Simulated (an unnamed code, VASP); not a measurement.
# Cross-check of CO2 between VASP and the unnamed code, part 2 of 3

Aim: how closely do two programs agree when they are given the same cell, functional and k mesh? The cell is taken from a series of runs on this material, whose earlier steps may have relaxed, scaled, displaced or heated it; both programs get it as it stands.

VASP 6.6.1 and the unnamed code.

So far: The structure; the unnamed code: zone-centre phonons, LDA.

**3. VASP: zone-centre phonons, LDA**

Level of this step: LDA; plane waves and PAW (C, O) (VASP).

The same cell, functional (in two slightly different forms) and mesh now go to VASP, with its own data sets.

Lines of VASP's logs that name or quote its potential files are left out.

The input, INCAR:

```
SYSTEM = CO2
PREC = Accurate
ENCUT = 600
EDIFF = 1E-08
NELM = 120
ISMEAR = 0
SIGMA = 0.01
LREAL = .FALSE.
ALGO = Normal
GGA = PW92
NBANDS = 22
LORBIT = 11
LWAVE = .FALSE.
LCHARG = .FALSE.
ISIF = 2
IBRION = 8
LEPSILON = .TRUE.
LASPH = .TRUE.
GGA_COMPAT = .FALSE.
EFERMI = MIDGAP
KPAR = 2
```

The input, POSCAR:

```
CO2
1.0
    4.1168823906      0.0000000000      0.0000000000
    0.0000000000      4.1168823906      0.0000000000
    0.0000000000      0.0000000000      4.3372768500
C O
2 4
Direct
    0.5000000000      0.5000000000      0.5000000000
    0.0000000000      0.0000000000      0.0000000000
    0.3005961649      0.6994038351      0.5000000000
    0.6994038351      0.3005961649      0.5000000000
    0.1994038351      0.1994038351      0.0000000000
    0.8005961649      0.8005961649      0.0000000000
```

The input, KPOINTS:

```
Automatic mesh
0
Gamma
8 8 8
0 0 0
```

Potentials, in the order of the species: C and O (LDA family, release 64).

Started as:

```bash
$ mpirun -np 2 vasp_std
```

The log of the run:

```text
[banner, memory and clock lines left out]
running    2 mpi-ranks, on    1 nodes
 distrk:  each k-point on    1 cores,    2 groups
 distr:  one band on    1 cores,    1 groups

 POSCAR found type information on POSCAR C O
 POSCAR found :  2 types and       6 ions
|                                                                             |
|               ----> ADVICE to this user running VASP <----                  |
|                                                                             |
|     You enforced a specific xc type in the INCAR file but a different       |
|     [... a line on the potential file left out ...]
|     I HOPE YOU KNOW WHAT YOU ARE DOING!                                     |
|                                                                             |

 LDA part: xc-table for (Slater(with rela. corr.)+PW92), standard interpolation
 POSCAR, INCAR and KPOINTS ok, starting setup
 FFT: planning ... GRIDC
 FFT: planning ... GRID_SOFT
 FFT: planning ... GRID
 WAVECAR not read
 entering main loop
       N       E                     dE             d eps       ncg     rms          rms(c)
DAV:   1     0.184469194218E+03    0.18447E+03   -0.18883E+04  3300   0.152E+03
DAV:   2    -0.417801111205E+02   -0.22625E+03   -0.21606E+03  4612   0.315E+02
DAV:   3    -0.531474944430E+02   -0.11367E+02   -0.11297E+02  4086   0.732E+01
DAV:   4    -0.532557318597E+02   -0.10824E+00   -0.10815E+00  3534   0.835E+00
DAV:   5    -0.532571407537E+02   -0.14089E-02   -0.14088E-02  3894   0.934E-01    0.136E+01
DAV:   6    -0.502189332586E+02    0.30382E+01   -0.88908E+00  3804   0.223E+01    0.608E+00
DAV:   7    -0.499621326471E+02    0.25680E+00   -0.41306E-01  3954   0.520E+00    0.335E+00
DAV:   8    -0.498768835964E+02    0.85249E-01   -0.32006E-01  3798   0.378E+00    0.736E-01
DAV:   9    -0.498702323912E+02    0.66512E-02   -0.27517E-02  3732   0.127E+00    0.309E-01
DAV:  10    -0.498700654075E+02    0.16698E-03   -0.34478E-03  3990   0.444E-01    0.488E-02
DAV:  11    -0.498701013979E+02   -0.35990E-04   -0.51444E-05  3600   0.538E-02    0.162E-02
DAV:  12    -0.498701090605E+02   -0.76626E-05   -0.52339E-06  3876   0.174E-02    0.394E-03
DAV:  13    -0.498701090846E+02   -0.24114E-07   -0.52309E-07  4032   0.530E-03    0.115E-03
DAV:  14    -0.498701091032E+02   -0.18584E-07   -0.61814E-08  3654   0.180E-03    0.212E-04
DAV:  15    -0.498701091039E+02   -0.63892E-09   -0.14932E-09  2022   0.317E-04
   1 F= -.49870109E+02 E0= -.49870109E+02  d E =0.000000E+00
 Linear response reoptimize wavefunctions to high precision
DAV:   1    -0.498701091039E+02   -0.24556E-10   -0.36925E-10  2088   0.155E-04
 Linear response G [H, r] |phi>, progress :
  Direction:   1
       N       E                     dE             d eps       ncg     rms
RMM:   1    -0.122021915604E+03   -0.12202E+03    0.35557E+01  7811   0.102E+02
RMM:   2    -0.114620754057E+03    0.74012E+01   -0.68471E+00  5327   0.191E+01
RMM:   3    -0.114676936011E+03   -0.56182E-01   -0.84424E-02  5465   0.199E+00
RMM:   4    -0.114677936723E+03   -0.10007E-02   -0.19568E-03  5617   0.279E-01
RMM:   5    -0.114677962960E+03   -0.26237E-04   -0.43236E-05  5615   0.414E-02
RMM:   6    -0.114677963808E+03   -0.84803E-06   -0.31383E-06  5790   0.695E-03
RMM:   7    -0.114677963785E+03    0.23340E-07   -0.11225E-06  5609   0.141E-03
RMM:   8    -0.114677963782E+03    0.26056E-08   -0.10171E-06  4837   0.555E-04
RMM:   9    -0.114677963818E+03   -0.35824E-07    0.35455E-06  3084   0.423E-04
RMM:  10    -0.114677963831E+03   -0.12821E-07   -0.27336E-06  2713   0.416E-04
RMM:  11    -0.114677963777E+03    0.54136E-07   -0.14924E-06  2695   0.416E-04
RMM:  12    -0.114677963752E+03    0.25117E-07    0.45436E-06  2602   0.419E-04
 Linear response G [H, r] |phi>, progress :
  Direction:   2
       N       E                     dE             d eps       ncg     rms
RMM:   1    -0.123954173592E+03   -0.12395E+03    0.31623E+01  7861   0.102E+02
RMM:   2    -0.113610475076E+03    0.10344E+02   -0.78761E+00  5184   0.201E+01
RMM:   3    -0.113676268699E+03   -0.65794E-01   -0.96123E-02  5424   0.207E+00
RMM:   4    -0.113677473313E+03   -0.12046E-02   -0.23294E-03  5606   0.286E-01
RMM:   5    -0.113677507362E+03   -0.34049E-04   -0.55317E-05  5624   0.429E-02
RMM:   6    -0.113677508136E+03   -0.77407E-06   -0.38454E-06  5722   0.715E-03
RMM:   7    -0.113677508125E+03    0.11293E-07   -0.15016E-06  5600   0.139E-03
RMM:   8    -0.113677508124E+03    0.12508E-08   -0.11145E-06  4871   0.485E-04
RMM:   9    -0.113677508135E+03   -0.11705E-07   -0.54234E-06  3142   0.341E-04
RMM:  10    -0.113677508152E+03   -0.16356E-07   -0.74318E-06  2726   0.330E-04
RMM:  11    -0.113677508112E+03    0.39844E-07   -0.21455E-06  2708   0.331E-04
RMM:  12    -0.113677508101E+03    0.10755E-07   -0.17788E-06  2582   0.334E-04
 Linear response G [H, r] |phi>, progress :
[...]
RMM:   6    -0.303322932410E+00    0.37442E-03   -0.90514E-04  8723   0.184E-01    0.470E-02
RMM:   7    -0.304256531862E+00   -0.93360E-03   -0.11535E-04  9050   0.623E-02    0.638E-03
RMM:   8    -0.304364401319E+00   -0.10787E-03   -0.16918E-05  9338   0.115E-02    0.276E-03
RMM:   9    -0.304374925045E+00   -0.10524E-04   -0.12284E-06  9346   0.323E-03    0.465E-04
RMM:  10    -0.304374028835E+00    0.89621E-06   -0.26424E-07  9581   0.540E-04    0.358E-04
[...]
RMM:  10    -0.202472710256E+00   -0.14255E-06   -0.10603E-09  3597   0.720E-05    0.120E-05
RMM:  11    -0.202472764150E+00   -0.53893E-07   -0.59039E-10  2442   0.421E-05    0.171E-06
 change of polarisation eV/A/(eV/A) component  3 :    -0.013    -0.019     0.375
 dielectric tensor                  component  3 :    -0.033    -0.046     1.924
 Linear response DOF=           4
 Linear response progress:
  Degree of freedom:   1/  4
       N       E                     dE             d eps       ncg     rms          rms(c)
RMM:   1    -0.148082173966E+00   -0.14808E+00    0.39486E-01 19213   0.344E+00
RMM:   2    -0.127833553493E+00    0.20249E-01   -0.93290E-03 11484   0.709E-01    0.437E-01
RMM:   3    -0.125943162022E+00    0.18904E-02   -0.14829E-03 11838   0.271E-01    0.236E-01
RMM:   4    -0.125808969530E+00    0.13419E-03   -0.75802E-04 12054   0.210E-01    0.494E-02
RMM:   5    -0.125891366055E+00   -0.82397E-04   -0.83491E-05 12233   0.609E-02    0.154E-02
RMM:   6    -0.125796589568E+00    0.94776E-04   -0.13092E-05 12278   0.222E-02    0.271E-03
RMM:   7    -0.125805070735E+00   -0.84812E-05   -0.55905E-07 12546   0.370E-03    0.168E-03
RMM:   8    -0.125806261944E+00   -0.11912E-05   -0.29237E-07 12541   0.200E-03    0.429E-04
RMM:   9    -0.125806347997E+00   -0.86053E-07   -0.11469E-07 12574   0.540E-04    0.166E-04
RMM:  10    -0.125806990750E+00   -0.64275E-06   -0.44800E-08 12973   0.212E-04    0.817E-05
RMM:  11    -0.125806969194E+00    0.21556E-07    0.23671E-09 12392   0.897E-05    0.837E-06
RMM:  12    -0.125806952446E+00    0.16748E-07    0.82662E-09 12880   0.124E-05    0.328E-06
RMM:  13    -0.125806948994E+00    0.34523E-08   -0.76099E-09 11947   0.342E-06    0.844E-07
 first order change of Fermi-energy  -0.54437E-04
 force on displaced ion       1 direction 1 :-102.287  90.973   0.000
 Born effective charge ion    1 direction 1 :   2.019  -1.073   0.000
 Linear response progress:
  Degree of freedom:   2/  4
       N       E                     dE             d eps       ncg     rms          rms(c)
RMM:   1    -0.112611465527E+00   -0.11261E+00    0.78137E-02  9050   0.205E+00
RMM:   2    -0.109407839875E+00    0.32036E-02   -0.49642E-03  6911   0.386E-01    0.181E-01
RMM:   3    -0.108773290862E+00    0.63455E-03   -0.77795E-05  7446   0.571E-02    0.108E-01
RMM:   4    -0.108123569548E+00    0.64972E-03   -0.55032E-05  7226   0.477E-02    0.570E-03
RMM:   5    -0.108057664066E+00    0.65905E-04   -0.13045E-06  7432   0.764E-03    0.137E-03
RMM:   6    -0.108037885354E+00    0.19779E-04   -0.13334E-07  7622   0.210E-03    0.554E-04
RMM:   7    -0.108039139348E+00   -0.12540E-05    0.13461E-09  7526   0.507E-04    0.115E-04
RMM:   8    -0.108038823640E+00    0.31571E-06    0.17462E-10  7820   0.143E-04    0.302E-05
RMM:   9    -0.108039195774E+00   -0.37213E-06    0.28535E-10  7732   0.445E-05    0.796E-06
RMM:  10    -0.108039182764E+00    0.13010E-07   -0.68872E-10  7834   0.956E-06    0.279E-06
RMM:  11    -0.108039168192E+00    0.14572E-07   -0.57746E-10  6685   0.384E-06    0.333E-07
RMM:  12    -0.108039168819E+00   -0.62780E-09    0.45042E-10  3742   0.921E-07    0.162E-07
 first order change of Fermi-energy   0.38029E-02
 force on displaced ion       1 direction 3 :  -0.000  -0.000 -11.262
 Born effective charge ion    1 direction 3 :   0.000   0.000   0.795
 Linear response progress:
  Degree of freedom:   3/  4
       N       E                     dE             d eps       ncg     rms          rms(c)
RMM:   1    -0.395855516400E+00   -0.39586E+00    0.25266E-01 16193   0.427E+00
RMM:   2    -0.357724098704E+00    0.38131E-01   -0.11030E-02 11365   0.887E-01    0.332E-01
RMM:   3    -0.358212010848E+00   -0.48791E-03   -0.34267E-03 11662   0.337E-01    0.168E-01
RMM:   4    -0.359351667273E+00   -0.11397E-02   -0.13404E-03 11955   0.205E-01    0.569E-02
RMM:   5    -0.359471813164E+00   -0.12015E-03   -0.28981E-05 12200   0.413E-02    0.280E-02
RMM:   6    -0.359514499376E+00   -0.42686E-04    0.60794E-06 12092   0.195E-02    0.388E-03
RMM:   7    -0.359520276387E+00   -0.57770E-05   -0.15220E-06 12557   0.313E-03    0.191E-03
RMM:   8    -0.359508853813E+00    0.11423E-04   -0.22529E-06 12527   0.268E-03    0.491E-04
RMM:   9    -0.359506208251E+00    0.26456E-05    0.94473E-07 12146   0.892E-04    0.174E-04
RMM:  10    -0.359506736314E+00   -0.52806E-06    0.13098E-07 12910   0.216E-04    0.422E-05
RMM:  11    -0.359507010304E+00   -0.27399E-06   -0.74887E-08 12817   0.542E-05    0.182E-05
RMM:  12    -0.359507065687E+00   -0.55383E-07   -0.21314E-08 12923   0.249E-05    0.411E-06
RMM:  13    -0.359507044514E+00    0.21174E-07   -0.21589E-08 12650   0.549E-06    0.143E-06
RMM:  14    -0.359507044594E+00   -0.80347E-10   -0.39896E-09 10517   0.209E-06    0.371E-07
 first order change of Fermi-energy   0.25895E+00
 force on displaced ion       3 direction 1 : -54.102  50.649   0.000
 Born effective charge ion    3 direction 1 :  -1.010   0.634   0.000
 Linear response progress:
  Degree of freedom:   4/  4
       N       E                     dE             d eps       ncg     rms          rms(c)
RMM:   1    -0.363409086178E+00   -0.36341E+00    0.18591E-01 12295   0.366E+00
RMM:   2    -0.358980749629E+00    0.44283E-02   -0.57037E-03 10057   0.473E-01    0.182E-01
RMM:   3    -0.360016583402E+00   -0.10358E-02   -0.55871E-04  9377   0.143E-01    0.916E-02
RMM:   4    -0.361314604107E+00   -0.12980E-02   -0.34380E-04  9226   0.115E-01    0.157E-02
RMM:   5    -0.361315677100E+00   -0.10730E-05   -0.12010E-05 10762   0.200E-02    0.139E-03
RMM:   6    -0.361310169785E+00    0.55073E-05   -0.17605E-07 11073   0.222E-03    0.691E-04
RMM:   7    -0.361305124344E+00    0.50454E-05    0.10638E-08 10181   0.660E-04    0.171E-04
RMM:   8    -0.361307270863E+00   -0.21465E-05   -0.23547E-09 10895   0.223E-04    0.503E-05
RMM:   9    -0.361308018090E+00   -0.74723E-06   -0.61580E-10 10288   0.681E-05    0.254E-05
RMM:  10    -0.361307764075E+00    0.25401E-06   -0.11465E-09 11109   0.374E-05    0.470E-06
RMM:  11    -0.361307779536E+00   -0.15461E-07   -0.21717E-10 10824   0.608E-06    0.125E-06
RMM:  12    -0.361307789853E+00   -0.10317E-07   -0.21342E-10  8489   0.187E-06    0.318E-07
RMM:  13    -0.361307787718E+00    0.21357E-08   -0.67218E-10  4959   0.688E-07    0.704E-08
 first order change of Fermi-energy  -0.17806E-02
 force on displaced ion       3 direction 3 :  -0.000   0.000  -3.518
 Born effective charge ion    3 direction 3 :  -0.000   0.000  -0.398
 Born effective charges drift removed
 Linear response finished
```

(Part 2 of 3 ends here.)

[Lines on the potential files, build, host, timing and source positions are cut from VASP's logs without a mark.]

[Logs are printed without paths, hosts, clocks, repeated set-up lines and the standing remarks that a program may print on its own settings, such as how far it seeks lower states.]

[Hosts, paths, dates, database ids (printed as entryN), source tags and the programs' standing remarks are cut or masked in the printed files.]

[VASP runs that did not converge can be left out without a line of their own.]
